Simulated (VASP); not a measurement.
# HfNi2 (Fd-3m) in VASP: a series of runs, part 2 of 2

VASP 6.6.1. Earlier steps stand in the parts before.

### Step 3. Single point, r2SCAN (14.29 Å³/atom)

This run uses another cell than the first one, of 14.29 Å³/atom.

The input, POSCAR:

```
HfNi2
1.0
    0.0000000000      3.4996555934      3.4996555934
    3.4996555934      0.0000000000      3.4996555934
    3.4996555934      3.4996555934      0.0000000000
Hf Ni
2 4
Direct
    0.5000000000      0.5000000000      0.5000000000
    0.7500000000      0.7500000000      0.7500000000
    0.1250000000      0.1250000000      0.1250000000
    0.6250000000      0.1250000000      0.1250000000
    0.1250000000      0.1250000000      0.6250000000
    0.1250000000      0.6250000000      0.1250000000
```

The input, INCAR.step1:

```
SYSTEM = HfNi2
  PREC = Accurate
  ENCUT = 520
  ISMEAR = 0
  SIGMA = 0.1
  LREAL = .False.
  LASPH = .True.
  NELM = 60
  NBANDS = 39
  GGA = PE
  ALGO = Normal
  EDIFF = 1E-4
  LWAVE = .True.
  LCHARG = .False.
```

The input, INCAR.step2:

```
SYSTEM = HfNi2
  PREC = Accurate
  ENCUT = 520
  EDIFF = 1E-6
  ISMEAR = 0
  SIGMA = 0.1
  LREAL = .False.
  LASPH = .True.
  NELM = 60
  ALGO = Normal
  ISIF = 2
  LWAVE = .False.
  LCHARG = .False.
  METAGGA = R2SCAN
  LMIXTAU = .True.
  NBANDS = 39
  ISTART = 1
```

The input, KPOINTS:

```
regular mesh
0
Gamma
  10 10 10
  0 0 0
```

Potentials or basis: VASP PAW PBE potentials, release 64 (Hf_pv, Ni).

Run with:

```
$ cat potpaw_PBE.64/Hf_pv/POTCAR potpaw_PBE.64/Ni/POTCAR > POTCAR
$ cp INCAR.step1 INCAR
$ mpirun -np 1 vasp_std > vasp.out
$ cp INCAR.step2 INCAR
$ mpirun -np 1 vasp_std > vasp.out
```

Wall time 34 min (1 thread of AMD EPYC 7R13, shared host); peak memory 0.31 GiB.

The run converged. Its results:

```yaml
Free_energy: -140.7116 eV
Pressure: -10.4 GPa
Band_gap_on_the_k_mesh: zero (bands 30 and 31 overlap by 0.44 eV)
```

Levels at points of the mesh, in eV from the Fermi level:
```csv
k point,band 28,band 29,band 30,band 31,band 32,band 33
"(0.00, 0.00, 0.00)",-0.97,-0.97,-0.23,-0.23,-0.23,0.59
"(0.50, 0.00, 0.00)",-0.23,0.10,0.10,0.28,0.60,0.60
"(0.50, 0.50, 0.00)",-1.22,-0.76,-0.76,0.92,0.92,1.13
```

Caveat: the cell stands under tension; the PAW data sets were made with another functional, which shifts forces and pressure a little; spin-orbit coupling is left out, which moves the levels of the heavy elements. Spin polarisation is off, so any magnetic state and its effect on volume and gap are missing.

### Step 4. Single point, r2SCAN

This run uses another cell than the first one, of 13.48 Å³/atom.

Changes to POSCAR since step 3:

```diff
@@ -2,5 +2,5 @@
 1.0
-    0.0000000000      3.4996555934      3.4996555934
-    3.4996555934      0.0000000000      3.4996555934
-    3.4996555934      3.4996555934      0.0000000000
+    0.0000000000      3.4323379978      3.4323379978
+    3.4323379978      0.0000000000      3.4323379978
+    3.4323379978      3.4323379978      0.0000000000
 Hf Ni
```

The input, INCAR.step1:

```
ALGO     = Normal         # electronic algorithm
EDIFF    = 1E-4           # SCF threshold, eV
ENCUT    = 520            # plane-wave cutoff, eV
GGA      = PE             # functional
ISMEAR   = 0              # smearing method
LASPH    = True           # aspherical terms in the spheres
LCHARG   = False          # write CHGCAR
LREAL    = False          # projectors in reciprocal space
LWAVE    = True           # write WAVECAR
NBANDS   = 39             # bands
NELM     = 80             # most SCF steps
PREC     = Accurate       # precision mode
SIGMA    = 0.1            # smearing width, eV
```

The input, INCAR.step2:

```
ALGO     = Normal         # electronic algorithm
EDIFF    = 1E-6           # SCF threshold, eV
ENCUT    = 520            # plane-wave cutoff, eV
ISIF     = 2              # what is computed and relaxed
ISMEAR   = 0              # smearing method
ISTART   = 1            
LASPH    = True           # aspherical terms in the spheres
LCHARG   = False          # write CHGCAR
LMIXTAU  = True         
LREAL    = False          # projectors in reciprocal space
LWAVE    = False          # write WAVECAR
METAGGA  = R2SCAN         # meta-GGA
NBANDS   = 39             # bands
NELM     = 80             # most SCF steps
PREC     = Accurate       # precision mode
SIGMA    = 0.1            # smearing width, eV
```

The input, KPOINTS:

```
k-points
0
Gamma
  10 10 10
```

Run with:

```
$ cat potpaw_PBE.64/Hf_pv/POTCAR potpaw_PBE.64/Ni/POTCAR > POTCAR
$ cp INCAR.step1 INCAR
$ mpirun -np 1 vasp_std > vasp.out
$ cp INCAR.step2 INCAR
$ mpirun -np 1 vasp_std > vasp.out
```

Wall time 12 min (1 thread of Intel Xeon Platinum 8259CL at 2.50GHz (Skylake/Cascade Lake), shared host); peak memory 0.29 GiB.

The run converged. Its results:

```yaml
Free_energy: -140.8842 eV
Pressure: -0.5 GPa
Band_gap_on_the_k_mesh: zero (bands 30 and 31 overlap by 0.43 eV)
```

Levels at points of the mesh, in eV from the Fermi level:
| k point | band 28 | band 29 | band 30 | band 31 | band 32 | band 33 |
| --- | --- | --- | --- | --- | --- | --- |
| (0.00, 0.00, 0.00) | -1.04 | -1.04 | -0.23 | -0.23 | -0.23 | 0.56 |
| (0.50, 0.00, 0.00) | -0.23 | 0.05 | 0.05 | 0.28 | 0.67 | 0.67 |
| (0.50, 0.50, 0.00) | -1.31 | -0.80 | -0.80 | 0.96 | 0.96 | 1.28 |

Caveat: the PAW data sets were made with another functional, which shifts forces and pressure a little; spin-orbit coupling is left out, which moves the levels of the heavy elements.

### Step 5. Summary

```tsv
cell	gap on the mesh (eV)	pressure (GPa)
a = 4.902 Å, angles 60.0°, 6 atoms	none	-5.7
a = 4.949 Å, angles 60.0°, 6 atoms	none	-10.4
a = 4.854 Å, angles 60.0°, 6 atoms	none	-0.5
```

Alike in all rows: task single point; level r2SCAN; potentials or basis VASP PAW PBE potentials, release 64 (Hf_pv, Ni); no spin polarisation; k mesh 10 × 10 × 10; cutoff (eV) 520; smearing gaussian 0.1 eV.

Caveats: the PAW data sets were made with another functional, which shifts forces and pressure a little; spin-orbit coupling is left out, which moves the levels of the heavy elements; the cell stands under tension (at least some runs).

Absolute energies hang on the potentials; compare differences alone.
